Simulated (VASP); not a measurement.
# SrB6 (Pm-3m) in VASP: further runs, part 2 of 2

VASP 6.6.1. Earlier steps stand in the parts before.

## Step 3: Relaxation of cell and atoms, PBE+D3(BJ)

The input, INCAR:

```
SYSTEM = SrB6
PREC = Accurate
ENCUT = 600
EDIFF = 1E-6
ISMEAR = 0
SIGMA = 0.01
LREAL = .FALSE.
LASPH = .TRUE.
NELM = 100
ALGO = Normal
ISIF = 3
LWAVE = .FALSE.
LCHARG = .FALSE.
GGA = PE
IVDW = 12
IBRION = 2
NSW = 70
EDIFFG = -0.005
```

The input, KPOINTS:

```
regular mesh
0
G
  8 8 8
  0 0 0
```

The input, POSCAR:

```
SrB6
1.0
    4.1968564124      0.0000000000      0.0000000000
    0.0000000000      4.1968564124      0.0000000000
    0.0000000000      0.0000000000      4.1968564124
Sr B
1 6
Direct
    0.0000000000      0.0000000000      0.0000000000
    0.5000000000      0.5000000000      0.2031352495
    0.5000000000      0.5000000000      0.7968647505
    0.2031352495      0.5000000000      0.5000000000
    0.7968647505      0.5000000000      0.5000000000
    0.5000000000      0.2031352495      0.5000000000
    0.5000000000      0.7968647505      0.5000000000
```

Potentials or basis: VASP PAW PBE potentials, release 64 (Sr_sv, B).

Started as:

```bash
cat potpaw_PBE.64/Sr_sv/POTCAR potpaw_PBE.64/B/POTCAR > POTCAR
mpirun -np 1 vasp_std > vasp.out
```

OUTCAR:

```text
SYSTEM = SrB6
   PREC = Accurate
   ENCUT = 600
   EDIFF = 1E-6
   ISMEAR = 0
   LREAL = .FALSE.
   LASPH = .TRUE.
   NELM = 100
   ISIF = 3
   GGA = PE
   IVDW = 12
   IBRION = 2
   NSW = 70
   EDIFFG = -0.005
 IVDW          = 12

 ion  position               nearest neighbor table
   1  0.000  0.000  0.000-   2 3.09   3 3.09   4 3.09   5 3.09   6 3.09   7 3.09   4 3.09   5 3.09
                             6 3.09   7 3.09   2 3.09   3 3.09   4 3.09   5 3.09   4 3.09   5 3.09
   2  0.500  0.500  0.203-   3 1.71   4 1.76   5 1.76   6 1.76   7 1.76   1 3.09   1 3.09   1 3.09
                             1 3.09
   3  0.500  0.500  0.797-   2 1.71   4 1.76   5 1.76   6 1.76   7 1.76   1 3.09   1 3.09   1 3.09
                             1 3.09
   4  0.203  0.500  0.500-   5 1.71   3 1.76   2 1.76   6 1.76   7 1.76   1 3.09   1 3.09   1 3.09
                             1 3.09
   5  0.797  0.500  0.500-   4 1.71   3 1.76   2 1.76   6 1.76   7 1.76   1 3.09   1 3.09   1 3.09
                             1 3.09
   6  0.500  0.203  0.500-   7 1.71   3 1.76   4 1.76   5 1.76   2 1.76   1 3.09   1 3.09   1 3.09
                             1 3.09
   7  0.500  0.797  0.500-   6 1.71   3 1.76   4 1.76   5 1.76   2 1.76   1 3.09   1 3.09   1 3.09
                             1 3.09

  LATTYP: Found a simple cubic cell.
 ALAT       =     4.1968564124

  Lattice vectors:

 A1 = (   4.1968564124,   0.0000000000,   0.0000000000)
 A2 = (   0.0000000000,   4.1968564124,   0.0000000000)
 A3 = (   0.0000000000,   0.0000000000,   4.1968564124)

Analysis of symmetry for initial positions (statically):
=====================================================================
 Subroutine PRICEL returns:
 Original cell was already a primitive cell.

 Routine SETGRP: Setting up the symmetry group for a
 simple cubic supercell.

 Subroutine GETGRP returns: Found 48 space group operations
 (whereof 48 operations were pure point group operations)
 out of a pool of 48 trial point group operations.

The static configuration has the point symmetry O_h .

Analysis of symmetry for dynamics (positions and initial velocities):
=====================================================================
 Subroutine PRICEL returns:
 Original cell was already a primitive cell.

 Routine SETGRP: Setting up the symmetry group for a
 simple cubic supercell.

 Subroutine GETGRP returns: Found 48 space group operations
 (whereof 48 operations were pure point group operations)
 out of a pool of 48 trial point group operations.

The dynamic configuration has the point symmetry O_h .

 Subroutine INISYM returns: Found 48 space group operations
 (whereof 48 operations are pure point group operations),
 and found     1 'primitive' translations

----------------------------------------------------------------------------------------

                                     Primitive cell

  volume of cell :      73.9218

  direct lattice vectors                    reciprocal lattice vectors
     4.196856412  0.000000000  0.000000000     0.238273579  0.000000000  0.000000000
     0.000000000  4.196856412  0.000000000     0.000000000  0.238273579  0.000000000
     0.000000000  0.000000000  4.196856412     0.000000000  0.000000000  0.238273579

  length of vectors
     4.196856412  4.196856412  4.196856412     0.238273579  0.238273579  0.238273579

  position of ions in fractional coordinates (direct lattice)
     0.000000000  0.000000000  0.000000000
     0.500000000  0.500000000  0.203135250
     0.500000000  0.500000000  0.796864750
     0.203135250  0.500000000  0.500000000
     0.796864750  0.500000000  0.500000000
     0.500000000  0.203135250  0.500000000
     0.500000000  0.796864750  0.500000000

[... 24 lines left out ...]

  Length of vectors
     0.029784197  0.029784197  0.029784197

  Shift w.r.t. Gamma in fractional coordinates (k-lattice)
     0.000000000  0.000000000  0.000000000

 Subroutine IBZKPT returns following result:
 ===========================================

 Found     35 irreducible k-points:

 Following reciprocal coordinates:
            Coordinates               Weight
  0.000000  0.000000  0.000000      1.000000
  0.125000  0.000000  0.000000      6.000000
  0.250000  0.000000  0.000000      6.000000
  0.375000  0.000000  0.000000      6.000000
  0.500000  0.000000  0.000000      3.000000
  0.125000  0.125000  0.000000     12.000000
[... 16 lines left out ...]
  0.375000  0.375000  0.125000     24.000000
  0.500000  0.375000  0.125000     24.000000
 [... further k-points ...]
   k-points           NKPTS =     35   k-points in BZ     NKDIM =     35   number of bands    NBANDS=     18
   number of dos      NEDOS =    301   number of ions     NIONS =      7
   total plane-waves  NPLWV =  46656
   dimension x,y,z NGX =    36 NGY =   36 NGZ =   36
   dimension x,y,z NGXF=    72 NGYF=   72 NGZF=   72
   ions per type =               1   6
   NGX,Y,Z   is equivalent  to a cutoff of  14.26, 14.26, 14.26 a.u.
   NGXF,Y,Z  is equivalent  to a cutoff of  28.52, 28.52, 28.52 a.u.
 SYSTEM =  SrB6
   PREC   = accura    normal or accurate (medium, high low for compatibility)
   ISTART =      0    job   : 0-new  1-cont  2-samecut
   ICHARG =      2    charge: 1-file 2-atom 10-const
   ISPIN  =      1    spin polarized calculation?
   LNONCOLLINEAR =      F non collinear calculations
   LSORBIT =      F    spin-orbit coupling
   LASPH  =      T    aspherical Exc in radial PAW
   ENCUT  =  600.0 eV  44.10 Ry    6.64 a.u.   8.38  8.38  8.38*2*pi/ulx,y,z
   NELM   =    100;   NELMIN=  2; NELMDL= -5     # of ELM steps
   EDIFF  = 0.1E-05   stopping-criterion for ELM
   LREAL  =      F    real-space projection
   EDIFFG = -.5E-02   stopping-criterion for IOM
   NSW    =     70    number of steps for IOM
   IBRION =      2    ionic relax: 0-MD 1-quasi-New 2-CG
   NFREE  =      1    steps in history (QN), initial steepest desc. (CG)
   ISIF   =      3    stress and relaxation
   ISYM   =      2    0-nonsym 1-usesym 2-fastsym
   POTIM  = 0.5000    time-step for ionic-motion
   TEBEG  =    0.0;   TEEND  =   0.0 temperature during run
   PSTRESS=    0.0 pullay stress
   NELECT =      28.0000    total number of electrons
   NUPDOWN=      -1.0000    fix difference up-down
   EMIN   =  10.00;   EMAX   =-10.00  energy-range for DOS
   EFERMI =   0.00;   METHOD = LEGACY
   ISMEAR =     0;   SIGMA  =   0.01  broadening in eV -4-tet -1-fermi 0-gaus
   EFERMI_NEDOS =   21; number of points for ismear=-14 and -15
   IALGO  =     38    algorithm
   IMIX   =      4    mixing-type and parameters
     AMIX     =   0.40;   BMIX     =  1.00
     AMIX_MAG =   1.60;   BMIX_MAG =  1.00
  volume/ion in A,a.u.               =      10.56        71.26
  Fermi-wavevector in a.u.,A,eV,Ry     =   1.184505  2.238389 19.089668  1.403051
  Thomas-Fermi vector in A             =   2.320717
   LORBIT       =      0    0 simple, 1 ext, 2 COOP (PROOUT), +10 PAW based schemes
   GGA     = PE    functional components
   LHFCALC =     F    Hartree Fock is set to
   AEXX    =    0.0000 exact exchange contribution
   IVDW    =    12    specifies the selected vdW correction
   LEPSILON=     F    determine dielectric tensor
   LRPA    =     F    only Hartree local field effects (RPA)
 conjugate gradient relaxation of ions
 non-spin polarized calculation
 Gauss-broadening in eV      SIGMA  =   0.01
  energy-cutoff  :      600.00
  volume of cell :       73.92
 maximum number of plane-waves:      2517
 NGX is ok and might be reduce to    36
   NGX = 17   NGY = 17   NGZ = 17

--------------------------------------- Ionic step        1  -------------------------------------------

 number of electron      28.0000000 magnetization

 Free energy of the ion-electron system (eV)
  ---------------------------------------------------
  ext. energy  EPLUGINS =         0.00000000
  ---------------------------------------------------
  free energy    TOTEN  =       -45.02087721 eV

  energy without entropy =      -45.02087720  energy(sigma->0) =      -45.02087720

------------------------ aborting loop because EDIFF is reached ----------------------------------------

 Edisp (eV)   -1.53986

 E8    (eV) :    -0.6246
[... 171 lines left out ...]
--------------------------------------- Ionic step        5  -------------------------------------------

 number of electron      27.9999999 magnetization

 Free energy of the ion-electron system (eV)
  ---------------------------------------------------
  ext. energy  EPLUGINS =         0.00000000
  ---------------------------------------------------
  free energy    TOTEN  =       -45.00367988 eV

  energy without entropy =      -45.00367988  energy(sigma->0) =      -45.00367988

 E-fermi :   4.5570     XC(G=0): -10.7389

 val. band max:        4.5253956441   @ k =   0.3750   0.0000   0.0000
 cond. band min:       4.5876017485   @ k =   0.5000   0.0000   0.0000
 fundamental gap:      0.0622061045
 Fermi energy:         4.5570311397

 k-point     1 :       0.0000    0.0000    0.0000
  band No.  band energies     occupation
      1     -30.1321      2.00000
      2     -12.1763      2.00000
      3     -12.1763      2.00000
      4     -12.1763      2.00000
      5      -9.7331      2.00000
      6      -2.0954      2.00000
[... 481 lines left out ...]
      5      -9.1290      2.00000
      6      -3.9690      2.00000
[... 10 lines left out ...]
     17      10.3166      0.00000
     18      10.3315      0.00000

 [... further k-points ...]

------------------------ aborting loop because EDIFF is reached ----------------------------------------

 Edisp (eV)   -1.57247

 E8    (eV) :    -0.6375
[... 30 lines left out ...]
  FREE ENERGIE OF THE ION-ELECTRON SYSTEM (eV)
  ---------------------------------------------------
  free  energy   TOTEN  =       -46.5761465994 eV

  energy  without entropy=      -46.5761465936  energy(sigma->0) =      -46.57614660

 reached required accuracy - stopping structural energy minimisation
```

Wall time 2.6 min (1 thread of Intel Xeon Platinum 8488C (Sapphire Rapids), shared host); peak memory 0.25 GiB.

Results:

```
Free energy                            : -46.5761 eV
Relaxed volume                         : 10.34 Å³/atom
Relaxed cell                           : a = 4.167 Å, b = 4.167 Å, c = 4.167 Å, α = 90.00°, β = 90.00°, γ = 90.00°
Space group after relaxing (to 0.05 Å) : Pm-3m (No. 221)
Energy gained by relaxing              : 2.2 meV/atom
Ionic steps                            : 5
Pressure after relaxing                : 0.0 GPa
Band gap on the k mesh                 : 0.06 eV, indirect (least direct gap 0.16 eV)
Dispersion energy per atom             : -0.225 eV
```

Step by step:
| step | energy change (eV) | largest force (eV/Å) | pressure (GPa) | volume (Å³) |
| --- | --- | --- | --- | --- |
| 1 | 0.0000 | 0.0163 | -3.11 | 73.92 |
| 2 | -0.0121 | 0.1252 | 1.49 | 71.75 |
| 3 | -0.0150 | 0.0918 | 0.04 | 72.40 |
| 4 | -0.0141 | 0.1634 | -0.04 | 72.31 |
| 5 | -0.0154 | 0.0010 | 0.00 | 72.37 |

Final structure:
```
Sr B
1.0
     4.16729    0.00000    0.00000
     0.00000    4.16729    0.00000
     0.00000    0.00000    4.16729
Sr B
1 6
Direct
  0.00000 0.00000 0.00000
  0.50000 0.50000 0.20264
  0.50000 0.50000 0.79736
  0.20264 0.50000 0.50000
  0.79736 0.50000 0.50000
  0.50000 0.20264 0.50000
  0.50000 0.79736 0.50000
```
